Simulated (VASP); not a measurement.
# NiPt (P4/mmm) in VASP: settings compared, part 3 of 3

VASP 6.6.1.

### Step 7. Relaxation of cell and atoms, BLYP+D3(BJ), collinear spin, ferromagnetic start

Input file INCAR:

```
AGGAC = 1.0 ; AGGAX = 1.0
ALDAC = 0.0 ; ALDAX = 1.0
ALGO = Normal ; EDIFF = 1E-7
EDIFFG = -0.01 ; ENCUT = 600
GGA = B5 ; GGA_COMPAT = False
IBRION = 2 ; ISIF = 3
ISMEAR = -1 ; ISPIN = 2
IVDW = 12 ; LASPH = True
LCHARG = False ; LMAXMIX = 4
LORBIT = 11 ; LREAL = False
LWAVE = False ; MAGMOM = 1.5 0
NELM = 200 ; NELMIN = 4
NSW = 80 ; PREC = Accurate
SIGMA = 0.1 ; VDW_A1 = 0.4298
VDW_A2 = 4.2359 ; VDW_S6 = 1.0
VDW_S8 = 2.6996
```

Input file KPOINTS:

```
k-points
0
Gamma
  11 11 8
```

Input file POSCAR:

```
NiPt
1.0
    2.7099400000      0.0000000000      0.0000000000
    0.0000000000      2.7099400000      0.0000000000
    0.0000000000      0.0000000000      3.5783200000
Ni Pt
1 1
Direct
    0.5000000000      0.5000000000      0.5000000000
    0.0000000000      0.0000000000      0.0000000000
```

Potentials or basis: VASP PAW PBE potentials, release 64 (Ni, Pt).

Launch:

```console
cat potpaw_PBE.64/Ni/POTCAR potpaw_PBE.64/Pt/POTCAR > POTCAR
mpirun -np 1 vasp_std > vasp.out
```

OUTCAR:

```text
EDIFF = 1E-7
   EDIFFG = -0.01
   ENCUT = 600
   GGA = B5
   IBRION = 2
   ISIF = 3
   ISMEAR = -1
   ISPIN = 2
   IVDW = 12
   LASPH = True
   LORBIT = 11
   LREAL = False
   NELM = 200
   NELMIN = 4
   NSW = 80
   PREC = Accurate
 IVDW          = 12

 ion  position               nearest neighbor table
   1  0.500  0.500  0.500-   2 2.62   2 2.62   2 2.62   2 2.62   2 2.62   2 2.62   2 2.62   2 2.62

   2  0.000  0.000  0.000-   1 2.62   1 2.62   1 2.62   1 2.62   1 2.62   1 2.62   1 2.62   1 2.62

  LATTYP: Found a simple tetragonal cell.
 ALAT       =     2.7099400000
 C/A-ratio  =     1.3204425190

  Lattice vectors:

 A1 = (   2.7099400000,   0.0000000000,   0.0000000000)
 A2 = (   0.0000000000,   2.7099400000,   0.0000000000)
 A3 = (   0.0000000000,   0.0000000000,   3.5783200000)

Analysis of symmetry for initial positions (statically):
=====================================================================
 Subroutine PRICEL returns:
 Original cell was already a primitive cell.

 Routine SETGRP: Setting up the symmetry group for a
 simple tetragonal supercell.

 Subroutine GETGRP returns: Found 16 space group operations
 (whereof 16 operations were pure point group operations)
 out of a pool of 16 trial point group operations.

The static configuration has the point symmetry D_4h.

Analysis of symmetry for dynamics (positions and initial velocities):
=====================================================================
 Subroutine PRICEL returns:
 Original cell was already a primitive cell.

 Routine SETGRP: Setting up the symmetry group for a
 simple tetragonal supercell.

 Subroutine GETGRP returns: Found 16 space group operations
 (whereof 16 operations were pure point group operations)
 out of a pool of 16 trial point group operations.

The dynamic configuration has the point symmetry D_4h.

Analysis of structural, dynamic, and magnetic symmetry:
=====================================================================
 Subroutine PRICEL returns:
 Original cell was already a primitive cell.

 Routine SETGRP: Setting up the symmetry group for a
 simple tetragonal supercell.

 Subroutine GETGRP returns: Found 16 space group operations
 (whereof 16 operations were pure point group operations)
 out of a pool of 16 trial point group operations.

The overall configuration has the point symmetry D_4h.

 Subroutine INISYM returns: Found 16 space group operations
 (whereof 16 operations are pure point group operations),
 and found     1 'primitive' translations

----------------------------------------------------------------------------------------

                                     Primitive cell

  volume of cell :      26.2784

  direct lattice vectors                    reciprocal lattice vectors
     2.709940000  0.000000000  0.000000000     0.369011860  0.000000000  0.000000000
     0.000000000  2.709940000  0.000000000     0.000000000  0.369011860  0.000000000
     0.000000000  0.000000000  3.578320000     0.000000000  0.000000000  0.279460753

  length of vectors
     2.709940000  2.709940000  3.578320000     0.369011860  0.369011860  0.279460753

  position of ions in fractional coordinates (direct lattice)
     0.500000000  0.500000000  0.500000000
     0.000000000  0.000000000  0.000000000

  ion indices of the primitive-cell ions
   primitive index   ion index
                 1           1
                 2           2

[... 61 lines left out ...]
 SYSTEM =  unknown system
   PREC   = accura    normal or accurate (medium, high low for compatibility)
   ISTART =      0    job   : 0-new  1-cont  2-samecut
   ICHARG =      2    charge: 1-file 2-atom 10-const
   ISPIN  =      2    spin polarized calculation?
   LNONCOLLINEAR =      F non collinear calculations
   LSORBIT =      F    spin-orbit coupling
   LASPH  =      T    aspherical Exc in radial PAW
   ENCUT  =  600.0 eV  44.10 Ry    6.64 a.u.   5.41  5.41  7.15*2*pi/ulx,y,z
   NELM   =    200;   NELMIN=  4; NELMDL= -5     # of ELM steps
   EDIFF  = 0.1E-06   stopping-criterion for ELM
   LREAL  =      F    real-space projection
   EDIFFG = -.1E-01   stopping-criterion for IOM
   NSW    =     80    number of steps for IOM
   IBRION =      2    ionic relax: 0-MD 1-quasi-New 2-CG
   NFREE  =      1    steps in history (QN), initial steepest desc. (CG)
   ISIF   =      3    stress and relaxation
   ISYM   =      2    0-nonsym 1-usesym 2-fastsym
   POTIM  = 0.5000    time-step for ionic-motion
   TEBEG  =    0.0;   TEEND  =   0.0 temperature during run
   PSTRESS=    0.0 pullay stress
   NELECT =      20.0000    total number of electrons
   NUPDOWN=      -1.0000    fix difference up-down
   EMIN   =  10.00;   EMAX   =-10.00  energy-range for DOS
   EFERMI =   0.00;   METHOD = LEGACY
   ISMEAR =    -1;   SIGMA  =   0.10  broadening in eV -4-tet -1-fermi 0-gaus
   EFERMI_NEDOS =   21; number of points for ismear=-14 and -15
   IALGO  =     38    algorithm
   IMIX   =      4    mixing-type and parameters
     AMIX     =   0.40;   BMIX     =  1.00
     AMIX_MAG =   1.60;   BMIX_MAG =  1.00
  volume/ion in A,a.u.               =      13.14        88.67
  Fermi-wavevector in a.u.,A,eV,Ry     =   1.494693  2.824560 30.396871  2.234107
  Thomas-Fermi vector in A             =   2.606933
   LORBIT       =     11    0 simple, 1 ext, 2 COOP (PROOUT), +10 PAW based schemes
   GGA     = B5    functional components
   LHFCALC =     F    Hartree Fock is set to
   AEXX    =    0.0000 exact exchange contribution
   IVDW    =    12    specifies the selected vdW correction
   LEPSILON=     F    determine dielectric tensor
   LRPA    =     F    only Hartree local field effects (RPA)
 conjugate gradient relaxation of ions
 spin polarized calculation
  energy-cutoff  :      600.00
  volume of cell :       26.28
 maximum number of plane-waves:       906
 NGX is ok and might be reduce to    24
   NGX = 11   NGY = 11   NGZ = 15

--------------------------------------- Ionic step        1  -------------------------------------------

 number of electron      20.0000009 magnetization       0.7485539

 Free energy of the ion-electron system (eV)
  ---------------------------------------------------
  ext. energy  EPLUGINS =         0.00000000
  ---------------------------------------------------
  free energy    TOTEN  =        -9.74739286 eV

  energy without entropy =       -9.64277834  energy(sigma->0) =       -9.69508560

------------------------ aborting loop because EDIFF is reached ----------------------------------------

 Edisp (eV)   -2.82695

 E8    (eV) :    -2.1039
[... 271 lines left out ...]
--------------------------------------- Ionic step        8  -------------------------------------------

 number of electron      20.0000009 magnetization       0.7502255

 Free energy of the ion-electron system (eV)
  ---------------------------------------------------
  ext. energy  EPLUGINS =         0.00000000
  ---------------------------------------------------
  free energy    TOTEN  =        -9.75247453 eV

  energy without entropy =       -9.64780527  energy(sigma->0) =       -9.70013990

 E-fermi :  10.7686     XC(G=0): -12.6493

 val. band max:       10.7660847987   @ k =   0.2727   0.2727   0.0000
 cond. band min:      10.7698265515   @ k =   0.0909   0.0909   0.0000
 fundamental gap:      0.0037417528
 Fermi energy:        10.7685979413

 spin component 1

 k-point     1 :       0.0000    0.0000    0.0000
  band No.  band energies     occupation
      1       1.2947      1.00000
      2       4.7594      1.00000
      3       4.8533      1.00000
      4       7.7487      1.00000
      5       7.7487      1.00000
      6       8.6954      1.00000
      7       9.1634      1.00000
      8       9.7547      0.99996
      9      10.6066      0.83478
     10      10.7774      0.47805
     11      10.7774      0.47805
     12      14.0691      0.00000
     13      21.7796      0.00000
     14      22.5392      0.00000
[... 403 lines left out ...]
      4       7.3607      1.00000
      5       7.9737      1.00000
      6       8.7855      1.00000
      7       9.0667      1.00000
      8       9.2338      1.00000
      9       9.6981      0.99998
     10       9.7387      0.99997
     11      10.6351      0.79164
     12      15.1949      0.00000
     13      19.1669      0.00000
     14      23.4696      0.00000
     15      24.4032      0.00000

 [... further k-points ...]

 spin component 2

 k-point     1 :       0.0000    0.0000    0.0000
  band No.  band energies     occupation
      1       1.3140      1.00000
      2       4.8952      1.00000
      3       4.9678      1.00000
      4       8.1152      1.00000
      5       8.1152      1.00000
      6       9.0698      1.00000
      7       9.5381      1.00000
      8      10.0758      0.99902
      9      10.9581      0.13072
     10      11.2959      0.00510
     11      11.2959      0.00510
     12      14.0895      0.00000
     13      21.9038      0.00000
     14      22.5799      0.00000
[... 448 lines left out ...]
  FREE ENERGIE OF THE ION-ELECTRON SYSTEM (eV)
  ---------------------------------------------------
  free  energy   TOTEN  =       -12.5744653267 eV

  energy  without entropy=      -12.4697960668  energy(sigma->0) =      -12.52213070

 reached required accuracy - stopping structural energy minimisation

 total charge

# of ion       s       p       d       tot
------------------------------------------
    1        0.438   0.449   8.380   9.267
    2        0.709   0.609   8.101   9.419
--------------------------------------------------
tot          1.147   1.058  16.481  18.686

 magnetization (x)

# of ion       s       p       d       tot
------------------------------------------
    1       -0.002  -0.006   0.531   0.523
    2       -0.004  -0.016   0.251   0.231
--------------------------------------------------
tot         -0.006  -0.022   0.782   0.754
```

Run time: 4.7 min. Hardware: 1 thread of AMD EPYC 9R45 (Zen 5), shared host; peak memory 0.22 GiB.

What came out:

```
Free energy                                           : -12.5745 eV
Relaxed volume                                        : 13.16 Å³/atom
Relaxed cell                                          : a = 2.715 Å, b = 2.715 Å, c = 3.572 Å, α = 90.00°, β = 90.00°, γ = 90.00°
Space group after relaxing (to 0.1 Å)                 : P4/mmm (No. 123)
Energy gained by relaxing                             : 0.1 meV/atom
Ionic steps                                           : 8
Pressure after relaxing                               : -0.1 GPa
Net moment                                            : 0.75 μB per cell
Site moments                                          : Ni +0.52; Pt +0.23 μB
Valence electrons inside the program's atomic spheres : Ni 9.27; Pt 9.42
Dispersion energy per atom                            : -1.411 eV
```

Step by step:
```tsv
step	energy change (eV)	largest force (eV/Å)	pressure (GPa)	volume (Å³)
1	0.0000	0.0000	0.38	26.28
2	0.0000	0.0000	-0.59	26.40
3	-0.0001	0.0000	-0.06	26.33
4	-0.0001	0.0000	-0.07	26.33
5	0.0000	0.0000	-0.32	26.36
6	-0.0001	0.0000	-0.12	26.33
7	-0.0001	0.0000	-0.08	26.33
8	-0.0001	0.0000	-0.06	26.32
```

Final structure:
```
CELL_PARAMETERS angstrom
2.71488 0.00000 0.00000
0.00000 2.71488 0.00000
0.00000 0.00000 3.57161
ATOMIC_POSITIONS crystal
Ni 0.50000 0.50000 0.50000
Pt 0.00000 0.00000 0.00000
```

Levels at points of the mesh, in eV from the Fermi level:
Spin up:
```
           k point  band 8  band 9  band 10  band 11  band 12  band 13  band 14  band 15
(0.00, 0.00, 0.00)   -1.01   -0.16     0.01     0.01     3.30    11.01    11.77    11.77
(0.00, 0.00, 0.50)   -1.67   -1.67    -1.57    -1.11    -0.71    16.09    16.72    16.79
```
Spin down:
```
           k point  band 6  band 7  band 8  band 9  band 10  band 11  band 12  band 13  band 14  band 15
(0.00, 0.00, 0.00)   -1.70   -1.23   -0.69    0.19     0.53     0.53     3.32    11.14    11.81    11.81
(0.00, 0.00, 0.50)   -1.90   -1.90   -1.25   -1.01    -1.01    -0.55    -0.54    16.17    16.76    16.87
```

Caveat: the PAW data sets were made with another functional, which shifts forces and pressure a little; spin-orbit coupling is left out, which moves the levels of the heavy elements.

### Step 8. Overview

```tsv
task	level	cell	gap on the mesh (eV)	pressure (GPa)	moment (μB)
single point	PBEsol+D3(BJ)	a = 2.659, b = 2.659, c = 3.522 Å, 2 atoms	none	-0.4	0.52
single point	BLYP+D3(BJ)	a = 2.709, b = 2.709, c = 3.574 Å, 2 atoms	none	0.8	0.74
relaxation of cell and atoms	BLYP+D3(BJ)	relaxed from a = 2.710, b = 2.710, c = 3.578 Å, 2 atoms	none	-0.1	0.75
```

Alike in all rows: potentials or basis VASP PAW PBE potentials, release 64 (Ni, Pt); spin collinear, ferromagnetic start; k mesh 11 × 11 × 8; cutoff (eV) 600; smearing fermi-dirac 0.1 eV.

Caveats: the PAW data sets were made with another functional, which shifts forces and pressure a little; spin-orbit coupling is left out, which moves the levels of the heavy elements.

Absolute energies hang on the potentials; compare differences alone.
